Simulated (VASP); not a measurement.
# LaSb (Fm-3m) in VASP: notebook

LaSb is run at these levels: LDA, r2SCAN; tasks: single point.

All numbers are computed with VASP 6.6.1; they aren't measurements. Logs are shortened: lines on timing, memory, paths and dates and some standing lists are left out, and cuts for length are marked.

### 1 The cell of the first run

The structure is cubic, space group Fm-3m (No. 225). The conventional cell has a = 6.506 Å, b = 6.506 Å, c = 6.506 Å, α = 90.00°, β = 90.00°, γ = 90.00°. Within 4.3 Å of La (site symmetry m-3m) lie 6 Sb at 3.25 Å. Sb (site symmetry m-3m) has 6 La at 3.25 Å within 4.3 Å.

### 2 Single point, LDA

Input file INCAR:

```
  PREC = Accurate
  ENCUT = 500
  EDIFF = 1E-6
  ISMEAR = 0
  SIGMA = 0.0242
  LREAL = F
  LASPH = T
  NELM = 200
  ALGO = Normal
  ISIF = 2
  LWAVE = F
  LCHARG = F
  GGA = CA
  NBANDS = 15
  GGA_COMPAT = F
  LMAXMIX = 6
```

Input file KPOINTS:

```
Automatic mesh
0
Gamma
  5 5 5
```

Input file POSCAR:

```
LaSb
1.0
    0.0000000000      3.2529990000      3.2529990000
    3.2529990000      0.0000000000      3.2529990000
    3.2529990000      3.2529990000      0.0000000000
La Sb
1 1
Direct
    0.0000000000      0.0000000000      0.0000000000
    0.5000000000      0.5000000000      0.5000000000
```

Potentials or basis: VASP PAW LDA potentials, release 64 (La, Sb).

Command:

```
> cat potpaw_LDA.64/La/POTCAR potpaw_LDA.64/Sb/POTCAR > POTCAR
> mpirun -np 1 vasp_std > vasp.out
```

OUTCAR:

```text
PREC = Accurate
   ENCUT = 500
   EDIFF = 1E-6
   ISMEAR = 0
   LREAL = F
   LASPH = T
   NELM = 200
   ISIF = 2
   GGA = CA

 ion  position               nearest neighbor table
   1  0.000  0.000  0.000-   2 3.25   2 3.25   2 3.25   2 3.25   2 3.25   2 3.25
   2  0.500  0.500  0.500-   1 3.25   1 3.25   1 3.25   1 3.25   1 3.25   1 3.25

  LATTYP: Found a face centered cubic cell.
 ALAT       =     6.5059980000

  Lattice vectors:

 A1 = (   0.0000000000,   3.2529990000,   3.2529990000)
 A2 = (   3.2529990000,   0.0000000000,   3.2529990000)
 A3 = (   3.2529990000,   3.2529990000,   0.0000000000)

Analysis of symmetry for initial positions (statically):
=====================================================================
 Subroutine PRICEL returns:
 Original cell was already a primitive cell.

 Routine SETGRP: Setting up the symmetry group for a
 face centered cubic supercell.

 Subroutine GETGRP returns: Found 48 space group operations
 (whereof 48 operations were pure point group operations)
 out of a pool of 48 trial point group operations.

The static configuration has the point symmetry O_h .

Analysis of symmetry for dynamics (positions and initial velocities):
=====================================================================
 Subroutine PRICEL returns:
 Original cell was already a primitive cell.

 Routine SETGRP: Setting up the symmetry group for a
 face centered cubic supercell.

 Subroutine GETGRP returns: Found 48 space group operations
 (whereof 48 operations were pure point group operations)
 out of a pool of 48 trial point group operations.

The dynamic configuration has the point symmetry O_h .

 Subroutine INISYM returns: Found 48 space group operations
 (whereof 48 operations are pure point group operations),
 and found     1 'primitive' translations

----------------------------------------------------------------------------------------

                                     Primitive cell

  volume of cell :      68.8465

  direct lattice vectors                    reciprocal lattice vectors
     0.000000000  3.252999000  3.252999000    -0.153704320  0.153704320  0.153704320
     3.252999000  0.000000000  3.252999000     0.153704320 -0.153704320  0.153704320
     3.252999000  3.252999000  0.000000000     0.153704320  0.153704320 -0.153704320

  length of vectors
     4.600435304  4.600435304  4.600435304     0.266223692  0.266223692  0.266223692

  position of ions in fractional coordinates (direct lattice)
     0.000000000  0.000000000  0.000000000
     0.500000000  0.500000000  0.500000000

  ion indices of the primitive-cell ions
   primitive index   ion index
                 1           1
                 2           2

----------------------------------------------------------------------------------------

 KPOINTS: Automatic mesh

Automatic generation of k-mesh.
 Grid dimensions read from file:
 generate k-points for:    5    5    5

 Generating k-lattice:

  Cartesian coordinates                     Fractional coordinates (reciprocal lattice)
    -0.030740864  0.030740864  0.030740864     0.200000000  0.000000000  0.000000000
     0.030740864 -0.030740864  0.030740864     0.000000000  0.200000000  0.000000000
     0.030740864  0.030740864 -0.030740864     0.000000000  0.000000000  0.200000000

  Length of vectors
     0.053244738  0.053244738  0.053244738

  Shift w.r.t. Gamma in fractional coordinates (k-lattice)
     0.000000000  0.000000000  0.000000000

 Subroutine IBZKPT returns following result:
 ===========================================

 Found     10 irreducible k-points:

 Following reciprocal coordinates:
            Coordinates               Weight
  0.000000  0.000000  0.000000      1.000000
  0.200000  0.000000  0.000000      8.000000
  0.400000  0.000000  0.000000      8.000000
  0.200000  0.200000  0.000000      6.000000
  0.400000  0.200000  0.000000     24.000000
 -0.400000  0.200000  0.000000     24.000000
 -0.200000  0.200000  0.000000     12.000000
  0.400000  0.400000  0.000000      6.000000
 -0.400000  0.400000  0.000000     12.000000
 -0.400000  0.400000  0.200000     24.000000
   k-points           NKPTS =     10   k-points in BZ     NKDIM =     10   number of bands    NBANDS=     15
   number of dos      NEDOS =    301   number of ions     NIONS =      2
   total plane-waves  NPLWV =  46656
   dimension x,y,z NGX =    36 NGY =   36 NGZ =   36
   dimension x,y,z NGXF=    72 NGYF=   72 NGZF=   72
   ions per type =               1   1
   NGX,Y,Z   is equivalent  to a cutoff of  13.01, 13.01, 13.01 a.u.
   NGXF,Y,Z  is equivalent  to a cutoff of  26.02, 26.02, 26.02 a.u.
 SYSTEM =  unknown system
   PREC   = accura    normal or accurate (medium, high low for compatibility)
   ISTART =      0    job   : 0-new  1-cont  2-samecut
   ICHARG =      2    charge: 1-file 2-atom 10-const
   ISPIN  =      1    spin polarized calculation?
   LNONCOLLINEAR =      F non collinear calculations
   LSORBIT =      F    spin-orbit coupling
   LASPH  =      T    aspherical Exc in radial PAW
   ENCUT  =  500.0 eV  36.75 Ry    6.06 a.u.   8.39  8.39  8.39*2*pi/ulx,y,z
   NELM   =    200;   NELMIN=  2; NELMDL= -5     # of ELM steps
   EDIFF  = 0.1E-05   stopping-criterion for ELM
   LREAL  =      F    real-space projection
   EDIFFG = 0.1E-04   stopping-criterion for IOM
   NSW    =      0    number of steps for IOM
   IBRION =     -1    ionic relax: 0-MD 1-quasi-New 2-CG
   NFREE  =      0    steps in history (QN), initial steepest desc. (CG)
   ISIF   =      2    stress and relaxation
   ISYM   =      2    0-nonsym 1-usesym 2-fastsym
   POTIM  = 0.5000    time-step for ionic-motion
   TEBEG  =    0.0;   TEEND  =   0.0 temperature during run
   PSTRESS=    0.0 pullay stress
   NELECT =      16.0000    total number of electrons
   NUPDOWN=      -1.0000    fix difference up-down
   EMIN   =  10.00;   EMAX   =-10.00  energy-range for DOS
   EFERMI =   0.00;   METHOD = LEGACY
   ISMEAR =     0;   SIGMA  =   0.02  broadening in eV -4-tet -1-fermi 0-gaus
   EFERMI_NEDOS =   21; number of points for ismear=-14 and -15
   IALGO  =     38    algorithm
   IMIX   =      4    mixing-type and parameters
     AMIX     =   0.40;   BMIX     =  1.00
     AMIX_MAG =   1.60;   BMIX_MAG =  1.00
  volume/ion in A,a.u.               =      34.42       232.30
  Fermi-wavevector in a.u.,A,eV,Ry     =   1.006516  1.902040 13.783728  1.013075
  Thomas-Fermi vector in A             =   2.139264
   LORBIT       =      0    0 simple, 1 ext, 2 COOP (PROOUT), +10 PAW based schemes
   GGA     = CA    functional components
   LHFCALC =     F    Hartree Fock is set to
   AEXX    =    0.0000 exact exchange contribution
   IVDW    =     0    specifies the selected vdW correction
   LEPSILON=     F    determine dielectric tensor
   LRPA    =     F    only Hartree local field effects (RPA)
 non-spin polarized calculation
 Gauss-broadening in eV      SIGMA  =   0.02
  energy-cutoff  :      500.00
  volume of cell :       68.85
 maximum number of plane-waves:      1807
 NGX is ok and might be reduce to    36
   NGX = 17   NGY = 17   NGZ = 17

 number of electron      16.0000000 magnetization

 Free energy of the ion-electron system (eV)
  ---------------------------------------------------
  ext. energy  EPLUGINS =         0.00000000
  ---------------------------------------------------
  free energy    TOTEN  =       -12.86418854 eV

  energy without entropy =      -12.86353318  energy(sigma->0) =      -12.86386086

 E-fermi :   6.2936     XC(G=0):  -9.5763

 val. band max:        6.2936195480   @ k =   0.4000   0.4000   0.0000
 cond. band min:       6.6453601305   @ k =   0.0000   0.0000   0.0000
 fundamental gap:      0.3517405825
 Fermi energy:         6.2936195488

 k-point     1 :       0.0000    0.0000    0.0000
  band No.  band energies     occupation
      1     -25.9553      2.00000
      2      -9.6106      2.00000
      3      -9.6106      2.00000
      4      -9.6106      2.00000
      5      -2.4779      2.00000
      6       6.6454      0.00000
      7       6.6454      0.00000
      8       6.6454      0.00000
      9       7.7069      0.00000
     10       7.7069      0.00000
     11       7.7069      0.00000
     12       8.2565      0.00000
     13       8.4382      0.00000
     14       8.4383      0.00000
     15       8.6139      0.00000

 k-point     2 :       0.2000    0.0000    0.0000
  band No.  band energies     occupation
      1     -25.9491      2.00000
      2      -9.7340      2.00000
      3      -9.6152      2.00000
      4      -9.6152      2.00000
      5      -2.0820      2.00000
      6       5.1230      2.00000
      7       5.7522      2.00000
      8       5.7522      2.00000
      9       7.7633      0.00000
     10       8.0496      0.00000
     11       8.0496      0.00000
     12       8.4864      0.00000
     13       8.5094      0.00000
     14       8.5094      0.00000
     15       8.6176      0.00000

 k-point     3 :       0.4000    0.0000    0.0000
  band No.  band energies     occupation
      1     -25.9390      2.00000
      2      -9.9196      2.00000
      3      -9.6225      2.00000
      4      -9.6225      2.00000
      5      -1.3356      2.00000
      6       3.5082      2.00000
      7       4.9490      2.00000
      8       4.9490      2.00000
      9       8.0703      0.00000
     10       8.3365      0.00000
     11       8.3365      0.00000
     12       8.5326      0.00000
     13       8.5326      0.00000
     14       8.5792      0.00000
     15       8.6236      0.00000
[... 91 lines left out ...]
 k-point     9 :      -0.4000    0.4000    0.0000
  band No.  band energies     occupation
      1     -25.9309      2.00000
      2      -9.8272      2.00000
      3      -9.7642      2.00000
      4      -9.6872      2.00000
      5      -1.7317      2.00000
      6       4.9501      2.00000
      7       4.9890      2.00000
      8       5.6605      2.00000
      9       7.1686      0.00000
     10       8.3913      0.00000
     11       8.4118      0.00000
     12       8.4798      0.00000
     13       8.4991      0.00000
     14       8.5727      0.00000
     15       8.6715      0.00000

 k-point    10 :      -0.4000    0.4000    0.2000
  band No.  band energies     occupation
      1     -25.9323      2.00000
      2      -9.8296      2.00000
      3      -9.7479      2.00000
      4      -9.6864      2.00000
      5      -1.5970      2.00000
      6       4.3789      2.00000
      7       5.1401      2.00000
      8       5.2156      2.00000
      9       7.8196      0.00000
     10       8.2679      0.00000
     11       8.4433      0.00000
     12       8.4530      0.00000
     13       8.5194      0.00000
     14       8.5718      0.00000
     15       8.6156      0.00000

------------------------ aborting loop because EDIFF is reached ----------------------------------------

  FORCE on cell =-STRESS in cart. coord.  units (eV):
  Direction    XX          YY          ZZ          XY          YZ          ZX
  --------------------------------------------------------------------------------------
  -------------------------------------------------------------------------------------
  Total       -1.0717107     -1.0717107     -1.0717107      0.0000000     -0.0000000      0.0000000
  in kB      -24.9405683    -24.9405683    -24.9405683      0.0000000     -0.0000000      0.0000000
  external PRESSURE =     -24.9405683 kB  Pullay stress =       0.0000000 kB

 VOLUME and BASIS-vectors are now :
 -----------------------------------------------------------------------------
  energy-cutoff  :      500.00
  volume of cell :       68.85
      direct lattice vectors                 reciprocal lattice vectors
     0.000000000  3.252999000  3.252999000    -0.153704320  0.153704320  0.153704320
     3.252999000  0.000000000  3.252999000     0.153704320 -0.153704320  0.153704320
     3.252999000  3.252999000  0.000000000     0.153704320  0.153704320 -0.153704320

 POSITION                                       TOTAL-FORCE (eV/Angst)
 -----------------------------------------------------------------------------------
      0.00000      0.00000      0.00000         0.000000      0.000000     -0.000000
      3.25300      3.25300      3.25300        -0.000000      0.000000      0.000000
 -----------------------------------------------------------------------------------
    total drift:                                0.000000      0.000000      0.000000

  FREE ENERGIE OF THE ION-ELECTRON SYSTEM (eV)
  ---------------------------------------------------
  free  energy   TOTEN  =       -12.8641885446 eV

  energy  without entropy=      -12.8635331818  energy(sigma->0) =      -12.86386086
```

Run time: 19 s. Hardware: 1 thread of Intel Xeon 8259CL, shared host; peak memory 0.18 GiB.

Results:

| Property | Result |
| --- | --- |
| Free energy | -12.8642 eV |
| Pressure | -2.5 GPa |
| Band gap on the k mesh | zero (bands 8 and 9 overlap by 0.35 eV) |

Levels at points of the mesh, in eV from the Fermi level:
```
           k point  band 4  band 5  band 6  band 7  band 8  band 9  band 10  band 11  band 12  band 13
(0.00, 0.00, 0.00)  -15.90   -8.77    0.35    0.35    0.35    1.41     1.41     1.41     1.96     2.14
```

Caveat: semilocal functionals underestimate gaps, and a narrow one can read as zero; spin-orbit coupling is left out, which moves the levels of the heavy elements.

### 3 Single point, r2SCAN

POSCAR is that of step 2.

Input file INCAR.step1:

```
SYSTEM = LaSb
PREC     = Accurate       ! precision mode
ENCUT    = 550            ! plane-wave cutoff, eV
ISMEAR   = 0              ! smearing method
SIGMA    = 0.0242         ! smearing width, eV
LREAL    = .FALSE.        ! projectors in reciprocal space
LASPH    = .TRUE.         ! aspherical terms in the spheres
NELM     = 200            ! most SCF steps
NBANDS   = 15             ! bands
GGA      = PE             ! functional
ALGO     = Normal         ! electronic algorithm
EDIFF    = 1E-5           ! SCF threshold, eV
LWAVE    = .TRUE.         ! write WAVECAR
LCHARG   = .FALSE.        ! write CHGCAR
GGA_COMPAT= .FALSE.      
LMAXMIX  = 6              ! l up to which the mixer works
```

Input file INCAR.step2:

```
SYSTEM = LaSb
PREC     = Accurate       ! precision mode
ENCUT    = 550            ! plane-wave cutoff, eV
EDIFF    = 1E-6           ! SCF threshold, eV
ISMEAR   = 0              ! smearing method
SIGMA    = 0.0242         ! smearing width, eV
LREAL    = .FALSE.        ! projectors in reciprocal space
LASPH    = .TRUE.         ! aspherical terms in the spheres
NELM     = 200            ! most SCF steps
ALGO     = Normal         ! electronic algorithm
ISIF     = 2              ! what is computed and relaxed
LWAVE    = .FALSE.        ! write WAVECAR
LCHARG   = .TRUE.         ! write CHGCAR
METAGGA  = R2SCAN         ! meta-GGA
LMIXTAU  = .TRUE.       
LELF     = .TRUE.         ! ELF
LVHAR    = .TRUE.       
NBANDS   = 15             ! bands
ISTART   = 1            
GGA_COMPAT= .FALSE.      
LMAXMIX  = 6              ! l up to which the mixer works
```

Input file KPOINTS:

```
regular mesh
0
G
  5 5 5
  0 0 0
```

Potentials or basis: VASP PAW PBE potentials, release 64 (La, Sb).

Command:

```
> cat potpaw_PBE.64/La/POTCAR potpaw_PBE.64/Sb/POTCAR > POTCAR
> cp INCAR.step1 INCAR
> mpirun -np 1 vasp_std > vasp.out
> cp INCAR.step2 INCAR
> mpirun -np 1 vasp_std > vasp.out
```

Wall time 1.8 min (1 thread of Intel Xeon 8259CL, shared host); peak memory 0.23 GiB.

It converged, with:

```
Free energy            : -58.4850 eV
Pressure               : 1.5 GPa
Band gap on the k mesh : zero (bands 8 and 9 overlap by 0.14 eV)
```

Levels at points of the mesh, in eV from the Fermi level:
```
           k point  band 6  band 7  band 8  band 9  band 10  band 11
(0.00, 0.00, 0.00)    0.14    0.14    0.14    1.46     1.46     1.46
```

Caveat: semilocal functionals underestimate gaps, and a narrow one can read as zero; the PAW data sets were made with another functional, which shifts forces and pressure a little; spin-orbit coupling is left out, which moves the levels of the heavy elements.

The gap in the log of VASP goes by the Fermi energy; the results here count the filled bands.